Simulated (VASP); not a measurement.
A run of VASP 6.6.1 is set up as follows.

Contents of INCAR:

```
SYSTEM = Sn7Pd8
PREC     = Accurate       ! precision mode
ENCUT    = 520            ! plane-wave cutoff, eV
EDIFF    = 1E-6           ! SCF threshold, eV
ISMEAR   = 1              ! smearing method
SIGMA    = 0.15           ! smearing width, eV
LREAL    = Auto         
LASPH    = .True.         ! aspherical terms in the spheres
NELM     = 100            ! most SCF steps
ALGO     = Fast           ! electronic algorithm
ISIF     = 2              ! what is computed and relaxed
LWAVE    = .False.        ! write WAVECAR
LCHARG   = .False.        ! write CHGCAR
GGA      = PE             ! functional
NBANDS   = 102            ! bands
```

KPOINTS

```
regular mesh
0
Gamma
  2 2 2
  0 0 0
```

The input POSCAR:

```
Sn7Pd8
1.0
    6.3845053100      0.0000000000      0.0000000000
    0.0000000000      7.8111538800      0.0000000000
    0.0000000000      0.0000000000      6.1922618800
Sn Pd
7 8
Direct
    0.6065212279      0.1408414194      0.1506504437
    0.9271172491      0.1332515037      0.7167624829
    0.0750700292      0.3741458746      0.2717121841
    0.3787176739      0.3521570618      0.8185047884
    0.5926535912      0.6466135577      0.2286670085
    0.1087913576      0.8611826247      0.3504664438
    0.6187658727      0.6910946939      0.7453551044
    0.2028760158      0.0907343538      0.0319939634
    0.3086746591      0.1446096207      0.4857149226
    0.6948400518      0.3601814845      0.4886114410
    0.8011585474      0.4213205950      0.9554003230
    0.2121434527      0.6408355381      0.0016520619
    0.2880107245      0.5885465926      0.5161246507
    0.6961219052      0.9336023988      0.4707215322
    0.8437717158      0.8756867558      1.0080022649
```

Potentials or basis: VASP PAW PBE potentials, release 64 (Sn_d, Pd).

Command:

```bash
$ cat potpaw_PBE.64/Sn_d/POTCAR potpaw_PBE.64/Pd/POTCAR > POTCAR
$ mpirun -np 1 vasp_std > vasp.out
```

(1) What does it give for the largest force?

(2) Predict the pressure.

(3) What does it give for the band gap on the k mesh?

Answers

(1) 0.034 eV/Å.

(2) 1.6 GPa.

(3) none (metal or under the smearing width).

Caveat: the k mesh is coarse (spacing up to 0.51 Å⁻¹), so the values aren't converged.

The PBE single point behind this (15 atoms in its input) took 3.8 min of wall time on one MPI rank of AMD EPYC 9R45 (Zen 5). The host was shared with other jobs, which can slow a run.
